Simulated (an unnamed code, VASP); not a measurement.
# BP in two plane-wave programs, part 2 of 2

Wanted: the spread between two codes on one cell, functional and k mesh. The cell is taken from a series of runs on this material, whose earlier steps may have relaxed, scaled, displaced or heated it; both programs get it as it stands.

VASP 6.6.1 and the unnamed code.

So far: The structure; the unnamed code: zone-centre phonons, LDA.

## 3. VASP: zone-centre phonons, LDA

Level of this step: LDA; plane waves and PAW (B, P) (VASP).

The same cell, functional (in two slightly different forms) and mesh now go to VASP, with its own data sets.

Lines of VASP's logs that name or quote its potential files are left out.

INCAR reads:

```
SYSTEM = BP
PREC = Accurate
ENCUT = 500
EDIFF = 1E-08
NELM = 120
ISMEAR = 0
SIGMA = 0.01
LREAL = .FALSE.
ALGO = Normal
GGA = PW92
NBANDS = 10
LORBIT = 11
LWAVE = .FALSE.
LCHARG = .FALSE.
ISIF = 2
IBRION = 8
LEPSILON = .TRUE.
LASPH = .TRUE.
GGA_COMPAT = .FALSE.
EFERMI = MIDGAP
KPAR = 2
```

POSCAR reads:

```
BP
1.0
    0.0000000000      2.2563891823      2.2563891823
    2.2563891823      0.0000000000      2.2563891823
    2.2563891823      2.2563891823      0.0000000000
B P
1 1
Direct
    0.0000000000      0.0000000000      0.0000000000
    0.2500000000      0.2500000000      0.2500000000
```

KPOINTS reads:

```
Automatic mesh
0
Gamma
12 12 12
0 0 0
```

PAW data sets: B and P (LDA family, release 64).

Started as:

```sh
> mpirun -np 2 vasp_std
```

Numbers of over 12 decimals in the logs are rounded to 6 here.

The log of the run:

```text
[banner, memory and clock lines left out]
running    2 mpi-ranks, on    1 nodes
 distrk:  each k-point on    1 cores,    2 groups
 distr:  one band on    1 cores,    1 groups

 POSCAR found type information on POSCAR B P
 POSCAR found :  2 types and       2 ions
|                                                                             |
|               ----> ADVICE to this user running VASP <----                  |
|                                                                             |
|     You enforced a specific xc type in the INCAR file but a different       |
|     [... a line on the potential file left out ...]
|     I HOPE YOU KNOW WHAT YOU ARE DOING!                                     |
|                                                                             |

 LDA part: xc-table for (Slater(with rela. corr.)+PW92), standard interpolation
 POSCAR, INCAR and KPOINTS ok, starting setup
 FFT: planning ... GRIDC
 FFT: planning ... GRID_SOFT
 FFT: planning ... GRID
 WAVECAR not read
 entering main loop
       N       E                     dE             d eps       ncg     rms          rms(c)
DAV:   1     0.757756355218E+01    0.75776E+01   -0.40296E+03  1448   0.707E+02
DAV:   2    -0.146329915707E+02   -0.22211E+02   -0.21343E+02  2026   0.111E+02
DAV:   3    -0.152625538619E+02   -0.62956E+00   -0.62814E+00  1756   0.168E+01
DAV:   4    -0.152653259373E+02   -0.27721E-02   -0.27717E-02  1800   0.127E+00
DAV:   5    -0.152653377159E+02   -0.11779E-04   -0.11778E-04  1732   0.801E-02    0.751E+00
DAV:   6    -0.145314264573E+02    0.73391E+00   -0.17274E+00  1600   0.611E+00    0.397E+00
DAV:   7    -0.144135757608E+02    0.11785E+00   -0.27756E-01  1846   0.282E+00    0.129E+00
DAV:   8    -0.144006482560E+02    0.12928E-01   -0.34690E-02  1714   0.103E+00    0.239E-01
DAV:   9    -0.144006763080E+02   -0.28052E-04   -0.73209E-04  1654   0.203E-01    0.157E-01
DAV:  10    -0.144006729056E+02    0.34024E-05   -0.14316E-04  1606   0.718E-02    0.343E-02
DAV:  11    -0.144006748055E+02   -0.19000E-05   -0.55175E-06  1848   0.132E-02    0.364E-02
DAV:  12    -0.144006744821E+02    0.32343E-06   -0.19133E-06  1668   0.622E-03    0.812E-03
DAV:  13    -0.144006744899E+02   -0.77781E-08   -0.68622E-08  1756   0.171E-03
   1 F= -.14400674E+02 E0= -.14400674E+02  d E =0.000000E+00
 Linear response reoptimize wavefunctions to high precision
DAV:   1    -0.144006744870E+02    0.29061E-08   -0.12073E-08  1628   0.514E-04
DAV:   2    -0.144006744870E+02   -0.18190E-10   -0.24898E-10   840   0.128E-04
 Linear response G [H, r] |phi>, progress :
  Direction:   1
       N       E                     dE             d eps       ncg     rms
RMM:   1    -0.441747804924E+02   -0.44175E+02   -0.91979E+01  3633   0.441E+01
RMM:   2    -0.330218488700E+02    0.11153E+02   -0.28486E+00  2343   0.112E+01
RMM:   3    -0.329961465288E+02    0.25702E-01   -0.38699E-02  2473   0.119E+00
RMM:   4    -0.329951007108E+02    0.10458E-02    0.51227E-03  2547   0.147E-01
RMM:   5    -0.329956150609E+02   -0.51435E-03    0.37882E-04  2556   0.191E-02
RMM:   6    -0.329956510045E+02   -0.35944E-04    0.31039E-05  2628   0.283E-03
RMM:   7    -0.329956590623E+02   -0.80578E-05   -0.42153E-05  2562   0.448E-04
RMM:   8    -0.329956594877E+02   -0.42544E-06   -0.41380E-05  2261   0.967E-05
RMM:   9    -0.329956603805E+02   -0.89272E-06   -0.71364E-05  1885   0.552E-05
RMM:  10    -0.329956592088E+02    0.11716E-05   -0.48291E-05  1719   0.542E-05
RMM:  11    -0.329956604652E+02   -0.12564E-05   -0.63652E-05  1537   0.547E-05
RMM:  12    -0.329956595856E+02    0.87955E-06   -0.51539E-05  1307   0.549E-05
 Linear response G [H, r] |phi>, progress :
  Direction:   2
       N       E                     dE             d eps       ncg     rms
RMM:   1    -0.404383802450E+02   -0.40438E+02   -0.85282E+01  3629   0.421E+01
RMM:   2    -0.337948224271E+02    0.66436E+01   -0.18651E+00  2322   0.950E+00
RMM:   3    -0.337902607793E+02    0.45616E-02   -0.22689E-02  2459   0.979E-01
RMM:   4    -0.337896332680E+02    0.62751E-03    0.52652E-03  2543   0.124E-01
RMM:   5    -0.337901396051E+02   -0.50634E-03    0.48460E-04  2556   0.160E-02
RMM:   6    -0.337901745840E+02   -0.34979E-04    0.14266E-04  2619   0.238E-03
RMM:   7    -0.337901828430E+02   -0.82590E-05    0.63874E-05  2534   0.368E-04
RMM:   8    -0.337901833248E+02   -0.48175E-06    0.79611E-05  2207   0.793E-05
RMM:   9    -0.337901803518E+02    0.29730E-05    0.11986E-04  1906   0.465E-05
RMM:  10    -0.337901830973E+02   -0.27455E-05    0.75972E-05  1804   0.463E-05
RMM:  11    -0.337901813446E+02    0.17527E-05    0.97809E-05  1533   0.463E-05
RMM:  12    -0.337901828311E+02   -0.14865E-05    0.77982E-05  1297   0.464E-05
 Linear response G [H, r] |phi>, progress :
  Direction:   3
       N       E                     dE             d eps       ncg     rms
RMM:   1    -0.249094332119E+02   -0.24909E+02    0.64128E+01  3511   0.413E+01
RMM:   2    -0.202997366330E+02    0.46097E+01   -0.23371E+00  2316   0.990E+00
RMM:   3    -0.202698536034E+02    0.29883E-01   -0.43083E-02  2438   0.112E+00
RMM:   4    -0.202690988424E+02    0.75476E-03   -0.39650E-04  2505   0.140E-01
RMM:   5    -0.202690988535E+02   -0.11094E-07   -0.10985E-05  2525   0.193E-02
RMM:   6    -0.202690989325E+02   -0.78995E-07    0.94452E-07  2561   0.290E-03
[...]
dielectric tensor                  component  3 :     1.221    -1.456     5.400
 Linear response to external field, progress :
  Direction:   1
       N       E                     dE             d eps       ncg     rms          rms(c)
RMM:   1    -0.529653502149E+00   -0.52965E+00   -0.23805E+00 12699   0.296E+00
RMM:   2    -0.549962216211E+00   -0.20309E-01   -0.54051E-03  9127   0.451E-01    0.122E+00
RMM:   3    -0.534142307744E+00    0.15820E-01   -0.65906E-03  9331   0.465E-01    0.684E-01
RMM:   4    -0.546985058543E+00   -0.12843E-01   -0.63419E-03  9254   0.466E-01    0.111E-01
RMM:   5    -0.551138226268E+00   -0.41532E-02   -0.15483E-04  9381   0.821E-02    0.173E-02
RMM:   6    -0.551208095113E+00   -0.69869E-04   -0.21319E-06  9694   0.102E-02    0.868E-03
RMM:   7    -0.551280336613E+00   -0.72242E-04   -0.17925E-07  9687   0.282E-03    0.340E-04
RMM:   8    -0.551287597287E+00   -0.72607E-05   -0.40316E-09 10203   0.328E-04    0.175E-04
RMM:   9    -0.551287930783E+00   -0.33350E-06   -0.23882E-09  9927   0.199E-04    0.418E-05
RMM:  10    -0.551287699614E+00    0.23117E-06    0.24773E-08  6056   0.321E-05    0.645E-06
 change of polarisation eV/A/(eV/A) component  1 :     1.043     0.267     0.168
 dielectric tensor                  component  1 :     9.215     2.106     1.325
 Linear response to external field, progress :
  Direction:   2
       N       E                     dE             d eps       ncg     rms          rms(c)
RMM:   1    -0.529624709876E+00   -0.52962E+00   -0.23802E+00 12701   0.296E+00
RMM:   2    -0.549961409876E+00   -0.20337E-01   -0.54282E-03  9126   0.451E-01    0.122E+00
RMM:   3    -0.534142375832E+00    0.15819E-01   -0.65905E-03  9332   0.465E-01    0.684E-01
RMM:   4    -0.546984924740E+00   -0.12843E-01   -0.63420E-03  9256   0.466E-01    0.111E-01
RMM:   5    -0.551137902451E+00   -0.41530E-02   -0.15490E-04  9378   0.821E-02    0.173E-02
RMM:   6    -0.551207963515E+00   -0.70061E-04   -0.21568E-06  9695   0.102E-02    0.868E-03
RMM:   7    -0.551280166993E+00   -0.72203E-04   -0.17856E-07  9677   0.282E-03    0.340E-04
RMM:   8    -0.551287436748E+00   -0.72698E-05   -0.34705E-09 10209   0.328E-04    0.175E-04
RMM:   9    -0.551287761175E+00   -0.32443E-06   -0.47327E-10  9921   0.199E-04    0.418E-05
RMM:  10    -0.551287535253E+00    0.22592E-06    0.20613E-08  6067   0.320E-05    0.658E-06
 change of polarisation eV/A/(eV/A) component  2 :     0.212     1.043     0.175
 dielectric tensor                  component  2 :     1.672     9.215     1.382
 Linear response to external field, progress :
  Direction:   3
       N       E                     dE             d eps       ncg     rms          rms(c)
RMM:   1    -0.529652603642E+00   -0.52965E+00   -0.23805E+00 12699   0.296E+00
RMM:   2    -0.549963399649E+00   -0.20311E-01   -0.53826E-03  9127   0.451E-01    0.122E+00
RMM:   3    -0.534142819335E+00    0.15821E-01   -0.65847E-03  9332   0.465E-01    0.684E-01
RMM:   4    -0.546985609204E+00   -0.12843E-01   -0.63404E-03  9254   0.466E-01    0.111E-01
RMM:   5    -0.551138165538E+00   -0.41526E-02   -0.15493E-04  9383   0.821E-02    0.173E-02
RMM:   6    -0.551207880333E+00   -0.69715E-04   -0.21623E-06  9700   0.102E-02    0.868E-03
RMM:   7    -0.551280174763E+00   -0.72294E-04   -0.18050E-07  9691   0.282E-03    0.340E-04
RMM:   8    -0.551287428955E+00   -0.72542E-05   -0.48875E-09 10193   0.328E-04    0.175E-04
RMM:   9    -0.551287764874E+00   -0.33592E-06   -0.22346E-09  9914   0.199E-04    0.419E-05
RMM:  10    -0.551287539508E+00    0.22537E-06    0.22030E-08  6050   0.320E-05    0.659E-06
 change of polarisation eV/A/(eV/A) component  3 :     0.176     0.259     1.043
 dielectric tensor                  component  3 :     1.389     2.041     9.215
 Linear response DOF=           2
 Linear response progress:
  Degree of freedom:   1/  2
       N       E                     dE             d eps       ncg     rms          rms(c)
RMM:   1    -0.461944149808E-01   -0.46194E-01   -0.77042E-03 13716   0.115E+00
RMM:   2    -0.424809809067E-01    0.37134E-02   -0.17610E-03  8836   0.241E-01    0.150E-01
RMM:   3    -0.424020611300E-01    0.78920E-04   -0.41768E-04  9098   0.911E-02    0.789E-02
RMM:   4    -0.427954572056E-01   -0.39340E-03   -0.34950E-04  8899   0.859E-02    0.961E-03
RMM:   5    -0.427574887302E-01    0.37968E-04   -0.86487E-06  9488   0.109E-02    0.121E-03
RMM:   6    -0.427583344650E-01   -0.84573E-06   -0.61471E-07  9467   0.134E-03    0.437E-04
RMM:   7    -0.427568686388E-01    0.14658E-05   -0.34547E-07  9687   0.360E-04    0.108E-04
RMM:   8    -0.427570717385E-01   -0.20310E-06   -0.60699E-08  9888   0.639E-05    0.320E-05
RMM:   9    -0.427570212471E-01    0.50491E-07    0.49627E-08 10027   0.219E-05    0.361E-06
RMM:  10    -0.427570523682E-01   -0.31121E-07   -0.46659E-08 10097   0.584E-06    0.141E-06
RMM:  11    -0.427570424362E-01    0.99320E-08   -0.80237E-09  8875   0.286E-06    0.268E-07
 first order change of Fermi-energy  -0.25972E+01
 force on displaced ion       1 direction 1 : -19.168   0.000   0.000
 Born effective charge ion    1 direction 1 :  -0.576   0.000   0.000
 Linear response progress:
  Degree of freedom:   2/  2
       N       E                     dE             d eps       ncg     rms          rms(c)
RMM:   1    -0.438781690430E-01   -0.43878E-01    0.12869E-03 12950   0.143E+00
RMM:   2    -0.408879410975E-01    0.29902E-02    0.38986E-04  8702   0.222E-01    0.150E-01
RMM:   3    -0.410183650621E-01   -0.13042E-03    0.91896E-05  9251   0.368E-02    0.848E-02
RMM:   4    -0.412961155131E-01   -0.27775E-03    0.30463E-05  9139   0.352E-02    0.773E-03
RMM:   5    -0.412711397447E-01    0.24976E-04    0.14435E-05  9617   0.584E-03    0.379E-03
RMM:   6    -0.412669533558E-01    0.41864E-05    0.17631E-06  9550   0.821E-04    0.230E-03
RMM:   7    -0.412669486554E-01    0.47004E-08   -0.22084E-07  9689   0.405E-04    0.104E-04
RMM:   8    -0.412664979392E-01    0.45072E-06   -0.46581E-08  9828   0.652E-05    0.414E-05
RMM:   9    -0.412664280006E-01    0.69939E-07   -0.60014E-08 10016   0.204E-05    0.375E-06
RMM:  10    -0.412664213508E-01    0.66499E-08    0.12586E-07 10169   0.567E-06    0.519E-06
RMM:  11    -0.412664200938E-01    0.12570E-08    0.42891E-08  8745   0.329E-06    0.288E-07
 first order change of Fermi-energy   0.25975E+01
 force on displaced ion       2 direction 1 : -19.176   0.000   0.000
 Born effective charge ion    2 direction 1 :   0.572   0.000   0.000
 Born effective charges drift removed
 Linear response finished
```

From OUTCAR (step 3):

```text
ion  position               nearest neighbor table
   1  0.000  0.000  0.000-   2 1.95   2 1.95   2 1.95   2 1.95
   2  0.250  0.250  0.250-   1 1.95   1 1.95   1 1.95   1 1.95

  LATTYP: Found a face centered cubic cell.
 ALAT       =     4.5127783646

 Subroutine GETGRP returns: Found 24 space group operations
 (whereof 24 operations were pure point group operations)

The static configuration has the point symmetry T_d .

 Found     72 irreducible k-points:

   k-points           NKPTS =     72   k-points in BZ     NKDIM =     72   number of bands    NBANDS=     10

   dimension x,y,z NGX =    24 NGY =   24 NGZ =   24
   dimension x,y,z NGXF=    48 NGYF=   48 NGZF=   48

   ENCUT  =  500.0 eV  36.75 Ry    6.06 a.u.   5.82  5.82  5.82*2*pi/ulx,y,z

   NELECT =       8.0000    total number of electrons

 k-points in reciprocal lattice and weights: Automatic mesh
   0.00000000  0.00000000  0.00000000       0.001
   0.08333333  0.00000000  0.00000000       0.005
   0.16666667  0.00000000  0.00000000       0.005
   0.25000000  0.00000000  0.00000000       0.005
   0.33333333  0.00000000  0.00000000       0.005
   0.41666667  0.00000000  0.00000000       0.005
   0.50000000  0.00000000  0.00000000       0.002
   0.08333333  0.08333333  0.00000000       0.003
   0.16666667  0.08333333  0.00000000       0.014
[...]
-0.33333333  0.50000000  0.16666667       0.007
  -0.25000000  0.50000000  0.25000000       0.003

 average (electrostatic) potential at core
       1 -29.7651       2 -82.0824

  Total       -0.4047868     -0.4047868     -0.4047868     -0.0000000     -0.0000000      0.0000000
  in kB      -28.2270109    -28.2270109    -28.2270109     -0.0000000     -0.0000000      0.0000000
  external PRESSURE =     -28.2270109 kB  Pullay stress =       0.0000000 kB

  energy-cutoff  :      500.00
  volume of cell :       22.98
      direct lattice vectors                 reciprocal lattice vectors
     0.000000000  2.256389182  2.256389182    -0.221592979  0.221592979  0.221592979
     2.256389182  0.000000000  2.256389182     0.221592979 -0.221592979  0.221592979
     2.256389182  2.256389182  0.000000000     0.221592979  0.221592979 -0.221592979

 POSITION                                       TOTAL-FORCE (eV/Angst)
 -----------------------------------------------------------------------------------
      0.00000      0.00000      0.00000         0.000000      0.000000      0.000000
      1.12819      1.12819      1.12819        -0.000000     -0.000000     -0.000000
 -----------------------------------------------------------------------------------
    total drift:                                0.000000      0.000000      0.000000

 MACROSCOPIC STATIC DIELECTRIC TENSOR (including local field effects in DFT)
 ------------------------------------------------------
           9.215280    -0.000000    -0.000000
          -0.000000     9.215280    -0.000000
           0.000000    -0.000000     9.215280
 ------------------------------------------------------

 PIEZOELECTRIC TENSOR (including local field effects)  for field in x, y, z        (C/m^2)
          XX          YY          ZZ          XY          YZ          ZX
  --------------------------------------------------------------------------------
  x     0.00000     0.00000     0.00000     0.00000     0.14715     0.00000
  y     0.00000    -0.00000     0.00000     0.00000     0.00000     0.14715
  z    -0.00000     0.00000     0.00000     0.14715     0.00000     0.00000

 BORN EFFECTIVE CHARGES (including local field effects) (in |e|, cummulative output)
 ---------------------------------------------------------------------------------
 ion    1
    1    -0.57545     0.00000     0.00000
    2     0.00000    -0.57545     0.00000
    3    -0.00000    -0.00000    -0.57545
 ion    2
    1     0.57545    -0.00000    -0.00000
    2    -0.00000     0.57545    -0.00000
    3     0.00000     0.00000     0.57545

 Eigenvectors and eigenvalues of the dynamical matrix
 ----------------------------------------------------

   1 f  =   24.179284 THz   151.922920 2PiTHz  806.534089 cm-1    99.997437 meV
             X         Y         Z           dx          dy          dz
      0.000000  0.000000  0.000000    -0.000000   -0.860924    0.000000
      1.128195  1.128195  1.128195    -0.000000    0.508734    0.000000

   2 f  =   24.179284 THz   151.922920 2PiTHz  806.534089 cm-1    99.997437 meV
             X         Y         Z           dx          dy          dz
      0.000000  0.000000  0.000000     0.000000    0.000000    0.860924
      1.128195  1.128195  1.128195     0.000000    0.000000   -0.508734

   3 f  =   24.179284 THz   151.922920 2PiTHz  806.534089 cm-1    99.997437 meV
             X         Y         Z           dx          dy          dz
      0.000000  0.000000  0.000000     0.860924   -0.000000    0.000000
      1.128195  1.128195  1.128195    -0.508734    0.000000    0.000000

   4 f/i=    0.002232 THz     0.014024 2PiTHz    0.074453 cm-1     0.009231 meV
             X         Y         Z           dx          dy          dz
      0.000000  0.000000  0.000000     0.000000    0.000000   -0.508734
      1.128195  1.128195  1.128195     0.000000    0.000000   -0.860924

   5 f/i=    0.002232 THz     0.014024 2PiTHz    0.074453 cm-1     0.009231 meV
             X         Y         Z           dx          dy          dz
      0.000000  0.000000  0.000000    -0.301280   -0.409927    0.000000
      1.128195  1.128195  1.128195    -0.509853   -0.693715    0.000000

   6 f/i=    0.002232 THz     0.014024 2PiTHz    0.074453 cm-1     0.009231 meV
             X         Y         Z           dx          dy          dz
      0.000000  0.000000  0.000000    -0.409927    0.301280    0.000000
      1.128195  1.128195  1.128195    -0.693715    0.509853    0.000000

 MACROSCOPIC STATIC DIELECTRIC TENSOR IONIC CONTRIBUTION
 ------------------------------------------------------
           0.136032    -0.000000     0.000000
          -0.000000     0.136032    -0.000000
           0.000000    -0.000000     0.136032
 ------------------------------------------------------

 ELASTIC MODULI CONTR FROM IONIC RELAXATION (kBar)
 Direction    XX          YY          ZZ          XY          YZ          ZX
 --------------------------------------------------------------------------------
 XX          -0.0000      0.0000      0.0000      0.0000     -0.0000      0.0000
 YY           0.0000     -0.0000      0.0000      0.0000      0.0000     -0.0000
 ZZ           0.0000      0.0000     -0.0000     -0.0000      0.0000      0.0000
 XY           0.0000      0.0000     -0.0000   -182.1698      0.0000      0.0000
 YZ          -0.0000      0.0000      0.0000      0.0000   -182.1698      0.0000
 ZX           0.0000     -0.0000      0.0000      0.0000      0.0000   -182.1698
 --------------------------------------------------------------------------------

 PIEZOELECTRIC TENSOR IONIC CONTR  for field in x, y, z        (C/m^2)
          XX          YY          ZZ          XY          YZ          ZX
  --------------------------------------------------------------------------------
  x    -0.00000     0.00000     0.00000     0.00000    -0.14813     0.00000
  y     0.00000    -0.00000     0.00000     0.00000     0.00000    -0.14813
  z     0.00000     0.00000    -0.00000    -0.14813    -0.00000     0.00000
```

## 4. Comparison

Known differences besides the potentials themselves: fixed occupations in the unnamed code, narrow Gaussian smearing in VASP; VASP's run holds the zone centre alone; VASP's response is taken on the typed mesh, the unnamed code refines its own for the field response alone; the cutoff is 420 eV in the unnamed code and 500 eV in VASP; VASP's log shows a relativistic correction to its local exchange, the unnamed code's none. Total energies have different zeros and are not compared.

Both answers:

```
                                    quantity  unnamed  VASP  difference
                                       ε∞ xx    9.19   9.22     -0.31 %
                                       ε∞ yy    9.19   9.22     -0.31 %
                                       ε∞ zz    9.19   9.22     -0.31 %
Born charge of B1 (mean of the diagonal) (e)   -0.59  -0.58       -0.02
Born charge of P2 (mean of the diagonal) (e)    0.59   0.58       +0.02
                  optical mode 1 to 3 (cm⁻¹)   808.4  806.5     +0.24 %
```

Modes are paired by rising frequency, not by their patterns, so a pair may set unlike modes beside each other; they are those without the splitting of longitudinal modes.

## 5. Summary of results

| Quantity | Value |
| --- | --- |
| r.m.s. difference of the optical zone-centre modes, each program's sorted by frequency (zone-centre phonons, LDA) | 1.9 cm⁻¹ |

**Reading.** The r.m.s. difference of the optical zone-centre modes, each program's sorted by frequency is 1.9 cm⁻¹ (zone-centre phonons, LDA). Such differences can come from data sets, numerical settings and the points named under the comparisons, not from the functional's error against experiment.

[Lines on the potential files, build, host, timing and source positions are cut from VASP's logs without a mark.]

[Logs are printed without paths, hosts, clocks, repeated set-up lines and the standing remarks that a program may print on its own settings, such as how far it seeks lower states.]

[Hosts, paths, dates, database ids (printed as entryN), source tags and the programs' standing remarks are cut or masked in the printed files.]

[VASP runs that did not converge can be left out without a line of their own.]
